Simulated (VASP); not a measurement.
# CdAu (P-6m2) in VASP: notebook

Runs on CdAu. Level: PBEsol. Tasks: single point.

Program: VASP 6.6.1. These are calculated values, not measurements. Logs are shortened: lines on timing, memory, paths and dates and some standing lists are left out, and cuts for length are marked.

### 1 The crystal as given

Symmetry: P-6m2, No. 187, hexagonal system. The conventional cell has a = 2.978 Å, b = 2.978 Å, c = 4.233 Å, α = 90.00°, β = 90.00°, γ = 120.00°. Cd (site symmetry -6m2) has 6 Au at 2.73 Å and 6 Cd at 2.98 Å as nearest neighbours. Au (site symmetry -6m2) has 6 Cd at 2.73 Å and 6 Au at 2.98 Å as nearest neighbours.

The cell comes from a database or a generator and needn't be the stable form of this composition.

### 2 Single point, PBEsol

The input, INCAR:

```
SYSTEM = CdAu
PREC = Accurate ; ENCUT = 520
EDIFF = 1E-6 ; ISMEAR = 0
SIGMA = 0.15 ; LREAL = .False.
LASPH = .True. ; NELM = 100
ALGO = Normal ; ISIF = 2
LWAVE = .False. ; LCHARG = .False.
GGA = PS ; NBANDS = 18
```

The input, KPOINTS:

```
regular mesh
0
Gamma
  18 18 10
  0 0 0
```

The input, POSCAR:

```
CdAu
1.0
    2.9783000000      0.0000000000      0.0000000000
   -1.4891500000      2.5792834601      0.0000000000
    0.0000000000      0.0000000000      4.2334000000
Cd Au
1 1
Direct
    0.0000000000      0.0000000000      0.0000000000
    0.3333333333      0.6666666667      0.5000000000
```

Potentials or basis: VASP PAW PBE potentials, release 64 (Cd, Au).

Command:

```console
$ cat potpaw_PBE.64/Cd/POTCAR potpaw_PBE.64/Au/POTCAR > POTCAR
$ mpirun -np 1 vasp_std > vasp.out
```

OUTCAR:

```text
SYSTEM = CdAu
   PREC = Accurate
   ENCUT = 520
   EDIFF = 1E-6
   ISMEAR = 0
   LREAL = .False.
   LASPH = .True.
   NELM = 100
   ISIF = 2
   GGA = PS

 ion  position               nearest neighbor table
   1  0.000  0.000  0.000-   2 2.73   2 2.73   2 2.73   2 2.73   2 2.73   2 2.73
   2  0.333  0.667  0.500-   1 2.73   1 2.73   1 2.73   1 2.73   1 2.73   1 2.73

  LATTYP: Found a hexagonal cell.
 ALAT       =     2.9783000000
 C/A-ratio  =     1.4214149011

  Lattice vectors:

 A1 = (   2.9783000000,   0.0000000000,   0.0000000000)
 A2 = (  -1.4891500000,   2.5792834601,   0.0000000000)
 A3 = (   0.0000000000,   0.0000000000,   4.2334000000)

Analysis of symmetry for initial positions (statically):
=====================================================================
 Subroutine PRICEL returns:
 Original cell was already a primitive cell.

 Routine SETGRP: Setting up the symmetry group for a
 hexagonal supercell.

 Subroutine GETGRP returns: Found 12 space group operations
 (whereof 12 operations were pure point group operations)
 out of a pool of 24 trial point group operations.

The static configuration has the point symmetry D_3h.

Analysis of symmetry for dynamics (positions and initial velocities):
=====================================================================
 Subroutine PRICEL returns:
 Original cell was already a primitive cell.

 Routine SETGRP: Setting up the symmetry group for a
 hexagonal supercell.

 Subroutine GETGRP returns: Found 12 space group operations
 (whereof 12 operations were pure point group operations)
 out of a pool of 24 trial point group operations.

The dynamic configuration has the point symmetry D_3h.

 Subroutine INISYM returns: Found 12 space group operations
 (whereof 12 operations are pure point group operations),
 and found     1 'primitive' translations

----------------------------------------------------------------------------------------

                                     Primitive cell

  volume of cell :      32.5205

  direct lattice vectors                    reciprocal lattice vectors
     2.978300000  0.000000000  0.000000000     0.335762012  0.193852288  0.000000000
    -1.489150000  2.579283460  0.000000000     0.000000000  0.387704576  0.000000000
     0.000000000  0.000000000  4.233400000     0.000000000  0.000000000  0.236216752

  length of vectors
     2.978300000  2.978300000  4.233400000     0.387704576  0.387704576  0.236216752

  position of ions in fractional coordinates (direct lattice)
     0.000000000  0.000000000  0.000000000
     0.333333333  0.666666667  0.500000000

  ion indices of the primitive-cell ions
   primitive index   ion index
                 1           1
                 2           2

----------------------------------------------------------------------------------------

 KPOINTS: regular mesh

Automatic generation of k-mesh.
 Grid dimensions read from file:
 generate k-points for:   18   18   10

 Generating k-lattice:

  Cartesian coordinates                     Fractional coordinates (reciprocal lattice)
     0.018653445  0.010769572  0.000000000     0.055555556 -0.000000000  0.000000000
     0.000000000  0.021539143  0.000000000     0.000000000  0.055555556  0.000000000
     0.000000000  0.000000000  0.023621675     0.000000000  0.000000000  0.100000000

  Length of vectors
     0.021539143  0.021539143  0.023621675

  Shift w.r.t. Gamma in fractional coordinates (k-lattice)
     0.000000000  0.000000000  0.000000000

 Subroutine IBZKPT returns following result:
 ===========================================

 Found    222 irreducible k-points:

 Following reciprocal coordinates:
            Coordinates               Weight
  0.000000  0.000000  0.000000      1.000000
  0.055556  0.000000  0.000000      6.000000
  0.111111  0.000000  0.000000      6.000000
  0.166667  0.000000  0.000000      6.000000
  0.222222 -0.000000  0.000000      6.000000
  0.277778  0.000000  0.000000      6.000000
[... 16 lines left out ...]
  0.333333  0.111111  0.000000     12.000000
  0.388889  0.111111  0.000000     12.000000
 [... further k-points ...]
   k-points           NKPTS =    222   k-points in BZ     NKDIM =    222   number of bands    NBANDS=     18
   number of dos      NEDOS =    301   number of ions     NIONS =      2
   total plane-waves  NPLWV =  18432
   dimension x,y,z NGX =    24 NGY =   24 NGZ =   32
   dimension x,y,z NGXF=    48 NGYF=   48 NGZF=   64
   ions per type =               1   1
   NGX,Y,Z   is equivalent  to a cutoff of  13.40, 13.40, 12.57 a.u.
   NGXF,Y,Z  is equivalent  to a cutoff of  26.79, 26.79, 25.13 a.u.
 SYSTEM =  CdAu
   PREC   = accura    normal or accurate (medium, high low for compatibility)
   ISTART =      0    job   : 0-new  1-cont  2-samecut
   ICHARG =      2    charge: 1-file 2-atom 10-const
   ISPIN  =      1    spin polarized calculation?
   LNONCOLLINEAR =      F non collinear calculations
   LSORBIT =      F    spin-orbit coupling
   LASPH  =      T    aspherical Exc in radial PAW
   ENCUT  =  520.0 eV  38.22 Ry    6.18 a.u.   5.54  5.54  7.87*2*pi/ulx,y,z
   NELM   =    100;   NELMIN=  2; NELMDL= -5     # of ELM steps
   EDIFF  = 0.1E-05   stopping-criterion for ELM
   LREAL  =      F    real-space projection
   EDIFFG = 0.1E-04   stopping-criterion for IOM
   NSW    =      0    number of steps for IOM
   IBRION =     -1    ionic relax: 0-MD 1-quasi-New 2-CG
   NFREE  =      0    steps in history (QN), initial steepest desc. (CG)
   ISIF   =      2    stress and relaxation
   ISYM   =      2    0-nonsym 1-usesym 2-fastsym
   POTIM  = 0.5000    time-step for ionic-motion
   TEBEG  =    0.0;   TEEND  =   0.0 temperature during run
   PSTRESS=    0.0 pullay stress
   NELECT =      23.0000    total number of electrons
   NUPDOWN=      -1.0000    fix difference up-down
   EMIN   =  10.00;   EMAX   =-10.00  energy-range for DOS
   EFERMI =   0.00;   METHOD = LEGACY
   ISMEAR =     0;   SIGMA  =   0.15  broadening in eV -4-tet -1-fermi 0-gaus
   EFERMI_NEDOS =   21; number of points for ismear=-14 and -15
   IALGO  =     38    algorithm
   IMIX   =      4    mixing-type and parameters
     AMIX     =   0.40;   BMIX     =  1.00
     AMIX_MAG =   1.60;   BMIX_MAG =  1.00
  volume/ion in A,a.u.               =      16.26       109.73
  Fermi-wavevector in a.u.,A,eV,Ry     =   1.458585  2.756327 28.946002  2.127471
  Thomas-Fermi vector in A             =   2.575252
   LORBIT       =      0    0 simple, 1 ext, 2 COOP (PROOUT), +10 PAW based schemes
   GGA     = PS    functional components
   LHFCALC =     F    Hartree Fock is set to
   AEXX    =    0.0000 exact exchange contribution
   IVDW    =     0    specifies the selected vdW correction
   LEPSILON=     F    determine dielectric tensor
   LRPA    =     F    only Hartree local field effects (RPA)
 non-spin polarized calculation
 Gauss-broadening in eV      SIGMA  =   0.15
  energy-cutoff  :      520.00
  volume of cell :       32.52
 maximum number of plane-waves:       915
 NGX is ok and might be reduce to    24
   NGX = 11   NGY = 11   NGZ = 15

 number of electron      23.0000001 magnetization

 Free energy of the ion-electron system (eV)
  ---------------------------------------------------
  ext. energy  EPLUGINS =         0.00000000
  ---------------------------------------------------
  free energy    TOTEN  =        -5.06015038 eV

  energy without entropy =       -5.05511331  energy(sigma->0) =       -5.05763184

 E-fermi :   7.5945     XC(G=0): -12.9738

 val. band max:        7.5892627538   @ k =   0.2778   0.0000   0.2000
 cond. band min:       7.6873528249   @ k =   0.3333   0.2778   0.4000
 fundamental gap:      0.0980900712
 Fermi energy:         7.5945446440

 k-point     1 :       0.0000    0.0000    0.0000
  band No.  band energies     occupation
      1      -3.2692      2.00000
      2      -2.5927      2.00000
      3      -1.8022      2.00000
      4      -1.8022      2.00000
      5      -1.3222      2.00000
      6      -1.3222      2.00000
[... 10 lines left out ...]
     17      24.0453      0.00000
     18      25.1994      0.00000

 k-point     2 :       0.0556    0.0000    0.0000
  band No.  band energies     occupation
      1      -3.1883      2.00000
      2      -2.5626      2.00000
      3      -1.8195      2.00000
      4      -1.7723      2.00000
      5      -1.3511      2.00000
      6      -1.3342      2.00000
[... 10 lines left out ...]
     17      24.2755      0.00000
     18      25.8114      0.00000

 k-point     3 :       0.1111    0.0000    0.0000
  band No.  band energies     occupation
      1      -2.9566      2.00000
      2      -2.4816      2.00000
      3      -1.8548      2.00000
      4      -1.6853      2.00000
      5      -1.4348      2.00000
      6      -1.3685      2.00000
[... 10 lines left out ...]
     17      24.6410      0.00000
     18      25.2200      0.00000

 k-point     4 :       0.1667    0.0000    0.0000
  band No.  band energies     occupation
      1      -2.6265      2.00000
      2      -2.3918      2.00000
      3      -1.8264      2.00000
      4      -1.5641      2.00000
      5      -1.5492      2.00000
      6      -1.4203      2.00000
[... 10 lines left out ...]
     17      23.9307      0.00000
     18      24.9609      0.00000

 k-point     5 :       0.2222   -0.0000    0.0000
  band No.  band energies     occupation
      1      -2.3973      2.00000
      2      -2.3190      2.00000
      3      -1.7235      2.00000
      4      -1.5332      2.00000
      5      -1.4830      2.00000
      6      -1.3776      2.00000
[... 10 lines left out ...]
     17      22.7040      0.00000
     18      23.7244      0.00000

 k-point     6 :       0.2778    0.0000    0.0000
  band No.  band energies     occupation
      1      -2.4788      2.00000
      2      -2.1254      2.00000
      3      -1.8930      2.00000
      4      -1.5486      2.00000
      5      -1.1888      2.00000
      6      -0.9430      2.00000
[... 10 lines left out ...]
     17      21.5640      0.00000
     18      21.9913      0.00000

 k-point     7 :       0.3333    0.0000    0.0000
  band No.  band energies     occupation
      1      -2.5851      2.00000
      2      -2.0514      2.00000
      3      -1.9906      2.00000
      4      -1.6093      2.00000
      5      -1.0050      2.00000
      6      -0.2317      2.00000
[... 10 lines left out ...]
     17      20.4863      0.00000
     18      22.0463      0.00000

 k-point     8 :       0.3889   -0.0000    0.0000
  band No.  band energies     occupation
      1      -2.6774      2.00000
      2      -2.1793      2.00000
      3      -1.9008      2.00000
      4      -1.6580      2.00000
      5      -0.8503      2.00000
      6       0.4154      2.00000
[... 10 lines left out ...]
     17      19.4743      0.00000
     18      22.1487      0.00000
[... 229 lines left out ...]
     17      23.4268      0.00000
     18      24.9244      0.00000

 k-point    20 :       0.1667    0.1111    0.0000
  band No.  band energies     occupation
      1      -2.2703      2.00000
      2      -2.2277      2.00000
      3      -1.7973      2.00000
      4      -1.7748      2.00000
      5      -1.5205      2.00000
      6      -1.0084      2.00000
[... 10 lines left out ...]
     17      23.2247      0.00000
     18      24.0920      0.00000

 k-point    21 :       0.2222    0.1111    0.0000
  band No.  band energies     occupation
      1      -2.3485      2.00000
      2      -2.0860      2.00000
      3      -1.9309      2.00000
      4      -1.5864      2.00000
      5      -1.5177      2.00000
      6      -0.4752      2.00000
[... 10 lines left out ...]
     17      21.8629      0.00000
     18      23.4174      0.00000

 k-point    22 :       0.2778    0.1111    0.0000
  band No.  band energies     occupation
      1      -2.4558      2.00000
      2      -2.0779      2.00000
      3      -1.9671      2.00000
      4      -1.6459      2.00000
      5      -1.2778      2.00000
      6       0.1861      2.00000
[... 10 lines left out ...]
     17      20.5006      0.00000
     18      22.5827      0.00000

 k-point    23 :       0.3333    0.1111    0.0000
  band No.  band energies     occupation
      1      -2.5473      2.00000
      2      -2.1974      2.00000
      3      -1.8801      2.00000
      4      -1.6927      2.00000
      5      -1.0997      2.00000
      6       0.7940      2.00000
[... 10 lines left out ...]
     17      19.5302      0.00000
     18      21.9468      0.00000

 k-point    24 :       0.3889    0.1111    0.0000
  band No.  band energies     occupation
      1      -2.6074      2.00000
      2      -2.2750      2.00000
      3      -1.8282      2.00000
      4      -1.7225      2.00000
      5      -0.9874      2.00000
      6       1.1268      2.00000
[... 10 lines left out ...]
     17      18.6804      0.00000
     18      21.5652      0.00000

 [... further k-points ...]
[... 5 lines left out ...]
  --------------------------------------------------------------------------------------
  -------------------------------------------------------------------------------------
  Total        3.7930270      3.7930270      5.9659990      0.0000000      0.0000000      0.0000000
  in kB      186.8700485    186.8700485    293.9252810      0.0000000      0.0000000      0.0000000
  external PRESSURE =     222.5551260 kB  Pullay stress =       0.0000000 kB

 VOLUME and BASIS-vectors are now :
 -----------------------------------------------------------------------------
  energy-cutoff  :      520.00
  volume of cell :       32.52
      direct lattice vectors                 reciprocal lattice vectors
     2.978300000  0.000000000  0.000000000     0.335762012  0.193852288  0.000000000
    -1.489150000  2.579283460  0.000000000     0.000000000  0.387704576  0.000000000
     0.000000000  0.000000000  4.233400000     0.000000000  0.000000000  0.236216752

 POSITION                                       TOTAL-FORCE (eV/Angst)
 -----------------------------------------------------------------------------------
      0.00000      0.00000      0.00000        -0.000000      0.000000      0.000000
     -0.00000      1.71952      2.11670         0.000000     -0.000000      0.000000
 -----------------------------------------------------------------------------------
    total drift:                                0.000000     -0.000000     -0.000000

  FREE ENERGIE OF THE ION-ELECTRON SYSTEM (eV)
  ---------------------------------------------------
  free  energy   TOTEN  =        -5.0601503772 eV

  energy  without entropy=       -5.0551133113  energy(sigma->0) =       -5.05763184
```

Run time: 28 s. Hardware: 1 thread of Intel Xeon 6975P-C (Granite Rapids), shared host; peak memory 0.26 GiB.

Results:

* Free energy: -5.0602 eV
* Pressure: 22.3 GPa
* Band gap on the k mesh: none (metal or under the smearing width)

Levels at points of the mesh, in eV from the Fermi level:
```tsv
k point	band 9	band 10	band 11	band 12	band 13	band 14	band 15	band 16
(0.00, 0.00, 0.00)	-5.02	-3.79	-3.79	-1.22	3.54	13.17	14.62	14.62
(0.50, 0.00, 0.00)	-3.77	-2.79	-2.74	-0.41	5.99	6.26	7.26	8.14
(0.00, 0.00, 0.50)	-4.75	-4.75	-3.84	-3.84	11.95	13.16	13.99	14.31
(0.50, 0.00, 0.50)	-3.99	-2.77	-1.89	-0.92	1.95	2.81	11.29	11.45
```

Caveat: so large a pressure means that the cell lies far from this level's equilibrium, or that cutoff or potentials fall short; the potentials were made for another functional, which shifts forces and pressure.

[end of part 1 of 2]
